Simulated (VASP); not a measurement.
# Ni: the relaxed cell at several levels

Aim: relax Ni at several levels and hold each cell against experiment. The levels: PBE, LDA, r2SCAN and PBE + D3(BJ). LASPH is on for some levels and off for others; the table marks which. The start is a cell from a database of measured crystal structures.

Program: VASP 6.6.1. Level of theory: PBE, spin-polarised from a ferromagnetic start (one magnetic atom a cell); plane waves and PAW (Ni), in the first sound run; inputs show where later runs differ. Results are calculated unless marked as measured.

Experimental background.

For Ni, fcc (bulk nickel powder, synchrotron RAPDF data), “PDFgetX3: A rapid and highly automatable program for processing powder diffraction data into total scattering pair distribution functions” (2012, arxiv:1211.7126) gives, by X-ray total scattering PDF refinement: lattice constant a (cubic a, PDFgetX3 refinement) 3.5237 Å [PDF refinement value without reported uncertainty; measurement temperature not stated in …].

**1. Starting point**

Before any relaxation, the start is as follows. It takes space group Fm-3m (No. 225, cubic). The conventional cell has a = 3.559 Å, b = 3.559 Å, c = 3.559 Å, α = 90.00°, β = 90.00°, γ = 90.00°. Ni has 12 Ni at 2.52 Å nearest.

**2. Relaxation with PBE**

Properties are meant for the cell that this level of theory prefers, so cell and atoms are relaxed first (ISIF = 3) until forces and stress are small; EDIFFG sets the threshold. PBE, the usual starting point, adds the gradient of the density.

INCAR

```
SYSTEM = Ni
PREC = Accurate
ENCUT = 520
EDIFF = 1E-06
NELM = 100
ISMEAR = -1
SIGMA = 0.05
LREAL = .FALSE.
ALGO = Normal
GGA = PE
NBANDS = 11
ISPIN = 2
MAGMOM = 1
LMAXMIX = 4
LORBIT = 11
LWAVE = .FALSE.
LCHARG = .FALSE.
KPAR = 2
IBRION = 2
NSW = 60
ISIF = 3
EDIFFG = -0.01
```

POSCAR

```
Ni
1.0
    0.0000000000      1.7793500000      1.7793500000
    1.7793500000      0.0000000000      1.7793500000
    1.7793500000      1.7793500000      0.0000000000
Ni
1
Direct
    0.0000000000      0.0000000000      0.0000000000
```

KPOINTS

```
Automatic mesh
0
Gamma
11 11 11
0 0 0
```

PAW data sets: Ni (PBE family, release 64).

Command:

```bash
> mpirun -np 2 vasp_std
```

Output:

```text
[banner, memory and clock lines left out]
running    2 mpi-ranks, on    1 nodes
 distrk:  each k-point on    1 cores,    2 groups
 distr:  one band on    1 cores,    1 groups

 POSCAR found type information on POSCAR Ni
 POSCAR found :  1 types and       1 ions
 LDA part: xc-table for (Slater+PW92), standard interpolation
 POSCAR, INCAR and KPOINTS ok, starting setup
 FFT: planning ... GRIDC
 FFT: planning ... GRID_SOFT
 FFT: planning ... GRID
 WAVECAR not read
 entering main loop
       N       E                     dE             d eps       ncg     rms          rms(c)
DAV:   1     0.293094448951E+02    0.29309E+02   -0.46556E+03  2531   0.115E+03
DAV:   2    -0.553399739397E+01   -0.34843E+02   -0.32826E+02  2530   0.173E+02
DAV:   3    -0.647817360480E+01   -0.94418E+00   -0.93112E+00  2800   0.335E+01
DAV:   4    -0.648581545370E+01   -0.76418E-02   -0.76386E-02  2812   0.265E+00
DAV:   5    -0.648598669587E+01   -0.17124E-03   -0.17124E-03  2761   0.387E-01    0.965E+00
DAV:   6    -0.586180288619E+01    0.62418E+00   -0.15923E+01  2947   0.560E+01    0.646E+00
DAV:   7    -0.548513737531E+01    0.37667E+00   -0.30127E+00  2920   0.224E+01    0.175E+00
DAV:   8    -0.547063028821E+01    0.14507E-01   -0.17785E-02  3364   0.132E+00    0.916E-01
DAV:   9    -0.546810424256E+01    0.25260E-02   -0.16791E-03  3658   0.342E-01    0.254E-01
DAV:  10    -0.546741568065E+01    0.68856E-03   -0.92265E-04  3499   0.227E-01    0.426E-02
DAV:  11    -0.546741914763E+01   -0.34670E-05   -0.12467E-05  2661   0.372E-02    0.224E-02
DAV:  12    -0.546741963825E+01   -0.49062E-06   -0.16961E-06  2172   0.112E-02
   1 F= -.54674196E+01 E0= -.54597537E+01  d E =-.546742E+01  mag=     0.5796
 curvature:   0.00 expect dE= 0.000E+00 dE for cont linesearch  0.000E+00
 trial: gam= 0.00000 g(F)=  0.797E-62 g(S)=  0.304E-01 ort = 0.000E+00 (trialstep = 0.100E+01)
 search vector abs. value=  0.304E-01
 bond charge predicted
       N       E                     dE             d eps       ncg     rms          rms(c)
DAV:   1    -0.628228889461E+01   -0.81487E+00   -0.11424E+01  2890   0.488E+01    0.762E+00
DAV:   2    -0.571516856255E+01    0.56712E+00   -0.10582E+01  2935   0.452E+01    0.396E+00
DAV:   3    -0.548841692511E+01    0.22675E+00   -0.16678E+00  2914   0.173E+01    0.120E+00
DAV:   4    -0.547252225046E+01    0.15895E-01   -0.13599E-02  3014   0.850E-01    0.615E-01
DAV:   5    -0.546917244067E+01    0.33498E-02   -0.46904E-03  3302   0.455E-01    0.234E-01
DAV:   6    -0.546922707813E+01   -0.54637E-04   -0.32895E-04  2776   0.195E-01    0.843E-02
DAV:   7    -0.546921471989E+01    0.12358E-04   -0.21236E-05  3188   0.551E-02    0.163E-02
DAV:   8    -0.546921261206E+01    0.21078E-05   -0.44439E-07  1818   0.642E-03    0.333E-03
DAV:   9    -0.546921228593E+01    0.32614E-06   -0.76288E-08  1286   0.230E-03
   2 F= -.54692123E+01 E0= -.54623556E+01  d E =-.179265E-02  mag=     0.5730
 trial-energy change:   -0.001793  1 .order   -0.000733   -0.030443    0.028978
 step:   0.5389(harm=  0.5123)  dis= 0.00000  next Energy=    -5.475789 (dE=-0.837E-02)
 bond charge predicted
       N       E                     dE             d eps       ncg     rms          rms(c)
DAV:   1    -0.565497743389E+01   -0.18576E+00   -0.25388E+00  2917   0.242E+01    0.365E+00
DAV:   2    -0.554653513340E+01    0.10844E+00   -0.27905E+00  2968   0.209E+01    0.207E+00
DAV:   3    -0.547954455063E+01    0.66991E-01   -0.44271E-01  2911   0.925E+00    0.582E-01
DAV:   4    -0.547632044492E+01    0.32241E-02   -0.20361E-03  2642   0.444E-01    0.328E-01
DAV:   5    -0.547583187992E+01    0.48857E-03   -0.11841E-03  3198   0.228E-01    0.711E-02
DAV:   6    -0.547583175348E+01    0.12644E-06   -0.34957E-05  2789   0.731E-02    0.413E-02
DAV:   7    -0.547584075913E+01   -0.90057E-05   -0.26328E-06  2530   0.185E-02    0.833E-03
DAV:   8    -0.547584153418E+01   -0.77505E-06   -0.25600E-07  1304   0.644E-03
   3 F= -.54758415E+01 E0= -.54686135E+01  d E =-.842190E-02  mag=     0.5758
 curvature:  -0.26 expect dE=-0.984E-07 dE for cont linesearch -0.984E-07
 trial: gam= 0.00000 g(F)=  0.116E-64 g(S)=  0.385E-06 ort =-0.108E-03 (trialstep = 0.908E+00)
 search vector abs. value=  0.385E-06
 reached required accuracy - stopping structural energy minimisation
```

Elapsed: 32 s, on 2 MPI ranks of AMD EPYC 7R43, shared host; peak memory 0.21 GiB.

The logs omit lines about the potential files and the build; timing stands in the text.

From OUTCAR (step 2):

```text
ion  position               nearest neighbor table
   1  0.000  0.000  0.000-

  LATTYP: Found a face centered cubic cell.
 ALAT       =     3.5587000000

 Subroutine GETGRP returns: Found 48 space group operations
 (whereof 48 operations were pure point group operations)

The static configuration has the point symmetry O_h .

 Found     56 irreducible k-points:

   k-points           NKPTS =     56   k-points in BZ     NKDIM =     56   number of bands    NBANDS=     11

   dimension x,y,z NGX =    20 NGY =   20 NGZ =   20
   dimension x,y,z NGXF=    40 NGYF=   40 NGZF=   40

   ENCUT  =  520.0 eV  38.22 Ry    6.18 a.u.   4.68  4.68  4.68*2*pi/ulx,y,z

   NELECT =      10.0000    total number of electrons

 k-points in reciprocal lattice and weights: Automatic mesh
   0.00000000  0.00000000  0.00000000       0.001
   0.09090909  0.00000000  0.00000000       0.006
   0.18181818  0.00000000  0.00000000       0.006
   0.27272727  0.00000000  0.00000000       0.006
   0.36363636  0.00000000  0.00000000       0.006
   0.45454545  0.00000000  0.00000000       0.006
   0.09090909  0.09090909  0.00000000       0.005
   0.18181818  0.09090909  0.00000000       0.018
   0.27272727  0.09090909  0.00000000       0.018
[...]
-0.36363636  0.45454545  0.18181818       0.018
  -0.27272727  0.45454545  0.18181818       0.018

 average (electrostatic) potential at core
       1 -81.9904

 E-fermi :   9.3784

 spin component 1
 k-point     1 :       0.0000    0.0000    0.0000
  band No.  band energies     occupation
    ...
      2       6.9928      1.00000
      3       6.9928      1.00000
      4       6.9928      1.00000
      5       8.1453      1.00000
      6       8.1453      1.00000
      7      33.1233      0.00000
      8      36.9945      0.00000
      9      36.9945      0.00000
     10      36.9945      0.00000
     11      39.9447      0.00000

 k-point     2 :       0.0909    0.0000    0.0000
  band No.  band energies     occupation
    ...
      2       6.9121      1.00000
      3       7.0617      1.00000
      4       7.0617      1.00000
      5       8.1178      1.00000
      6       8.1178      1.00000
      7      31.7454      0.00000
      8      34.5341      0.00000
      9      36.3366      0.00000
     10      36.3366      0.00000
     11      40.9433      0.00000

 k-point     3 :       0.1818    0.0000    0.0000
  band No.  band energies     occupation
    ...
      2       6.7363      1.00000
      3       7.1916      1.00000
      4       7.1916      1.00000
      5       8.1088      1.00000
      6       8.1088      1.00000
      7      27.3063      0.00000
      8      33.7747      0.00000
      9      35.3906      0.00000
     10      35.3907      0.00000
     11      41.1050      0.00000

 k-point     4 :       0.2727    0.0000    0.0000
  band No.  band energies     occupation
    ...
      2       6.6930      1.00000
      3       7.2006      1.00000
      4       7.2006      1.00000
      5       8.2807      1.00000
      6       8.2807      1.00000
      7      22.7230      0.00000
      8      33.0066      0.00000
      9      34.6923      0.00000
     10      34.6923      0.00000
     11      39.9233      0.00000

 k-point     5 :       0.3636    0.0000    0.0000
  band No.  band energies     occupation
    ...
      2       7.0949      1.00000
      3       7.0949      1.00000
      4       7.3281      1.00000
      5       8.5771      1.00000
      6       8.5771      1.00000
      7      18.6237      0.00000
      8      32.1841      0.00000
      9      34.2797      0.00000
     10      34.2798      0.00000
     11      38.1154      0.00000

 k-point     6 :       0.4545    0.0000    0.0000
  band No.  band energies     occupation
    ...
      2       7.0090      1.00000
      3       7.0090      1.00000
      4       8.7608      1.00000
      5       8.7884      0.99999
      6       8.7884      0.99999
      7      15.6033      0.00000
      8      31.6819      0.00000
      9      34.1079      0.00000
     10      34.1079      0.00000
     11      37.0986      0.00000

  Total        0.0016313      0.0016313      0.0016313      0.0000000      0.0000000     -0.0000000
  in kB        0.2404684      0.2404684      0.2404684      0.0000000      0.0000000     -0.0000000
  external PRESSURE =       0.2404684 kB  Pullay stress =       0.0000000 kB

  energy-cutoff  :      520.00
  volume of cell :       10.87
      direct lattice vectors                 reciprocal lattice vectors
    -0.000000000  1.758132725  1.758132725    -0.284392636  0.284392636  0.284392636
     1.758132725  0.000000000  1.758132725     0.284392636 -0.284392636  0.284392636
     1.758132725  1.758132725 -0.000000000     0.284392636  0.284392636 -0.284392636

 POSITION                                       TOTAL-FORCE (eV/Angst)
 -----------------------------------------------------------------------------------
      0.00000      0.00000      0.00000         0.000000      0.000000      0.000000
 -----------------------------------------------------------------------------------
    total drift:                               -0.000000     -0.000000     -0.000000

  FREE ENERGIE OF THE ION-ELECTRON SYSTEM (eV)
  ---------------------------------------------------
  free  energy   TOTEN  =        -5.4758415342 eV

  energy  without entropy=       -5.4613853893  energy(sigma->0) =       -5.46861346

 reached required accuracy - stopping structural energy minimisation

 total charge
# of ion       s       p       d       tot
------------------------------------------
    1        0.497   0.498   8.317   9.312

 magnetization (x)
# of ion       s       p       d       tot
------------------------------------------
    1       -0.007  -0.026   0.622   0.589

[... 6 further parts left out ...]
```

CONTCAR:

```
Ni
   1.00000000000000
    -0.0000000000000000    1.7581327251522223    1.7581327251522223
     1.7581327251522223    0.0000000000000000    1.7581327251522223
     1.7581327251522223    1.7581327251522223   -0.0000000000000000
  Ni
     1
Direct
     0.0000000000000000    0.0000000000000000    0.0000000000000000
```

The cell holds one magnetic atom, so no antiferromagnetic order fits into it. The k-mesh is coarse for a metal. LASPH is off, so gradient terms of the non-spherical density inside the spheres are left out; for open d or f shells this can shift gaps and moments. The run keeps the 48 symmetry operations of its start, so it cannot find a distortion of lower symmetry.

Relaxation path:

```tsv
step	energy less that of the first step (eV)	largest force (eV/Å)	pressure (GPa)	volume (Å³)
1	0.0000	0.0000	-6.52	11.27
2	-0.0018	0.0000	6.64	10.54
3	-0.0084	0.0000	0.02	10.87
```

```tsv
conventional cell, symmetrised	before	after	change
a (Å)	3.559	3.516	-1.2 %
b (Å)	3.559	3.516	-1.2 %
c (Å)	3.559	3.516	-1.2 %
volume (Å³/atom)	11.27	10.87	-3.5 %
```

Final coordinates:

```xyz
1
Lattice="0.0000 1.7581 1.7581 1.7581 0.0000 1.7581 1.7581 1.7581 0.0000" Properties=species:S:1:pos:R:3 pbc="T T T"
Ni    0.0000    0.0000    0.0000
```

This step gave:

```yaml
electrons: 10
bands: 11
irreducible_k_points: 56
symmetry_operations: 48
free_energy_toten: -5.476 eV
energy_at_zero_smearing: -5.469 eV
fermi_energy: 9.378 eV
pressure: 0.02405 GPa
moment_of_the_cell_from_the_last_line_of_the_log: 0.5758 μB
metallic: yes
scf_cycles_over_all_ionic_steps: 29
```

Spin moment in the PAW sphere by atom:

```tsv
atom	spin moment in the PAW sphere (μB)
Ni1	0.589
```

It ends with forces that vanish by symmetry and a pressure of 0.02 GPa. The volume lies -3.5 % from that of the database's start, which holds the thermal and zero-point expansion of its experiment. The conventional cell has a = 3.516 Å. Against its usual tendency, PBE gives a cell smaller than the listed one.

(Part 1 of 3 ends here.)

[Lines on the potential files, build, host, timing and source positions are cut from VASP's logs without a mark.]

[Logs are printed without paths, hosts, clocks, repeated set-up lines and the standing remarks that a program may print on its own settings, such as how far it seeks lower states.]

[Hosts, paths, dates, database ids (printed as entryN), source tags and the programs' standing remarks are cut or masked in the printed files.]

[A measured line is paired with the nearest computed mode of its activity, which favours agreement.]

[In band tables of VASP the shares of atoms and orbitals are scaled to a sum of 1 inside the atoms' spheres.]
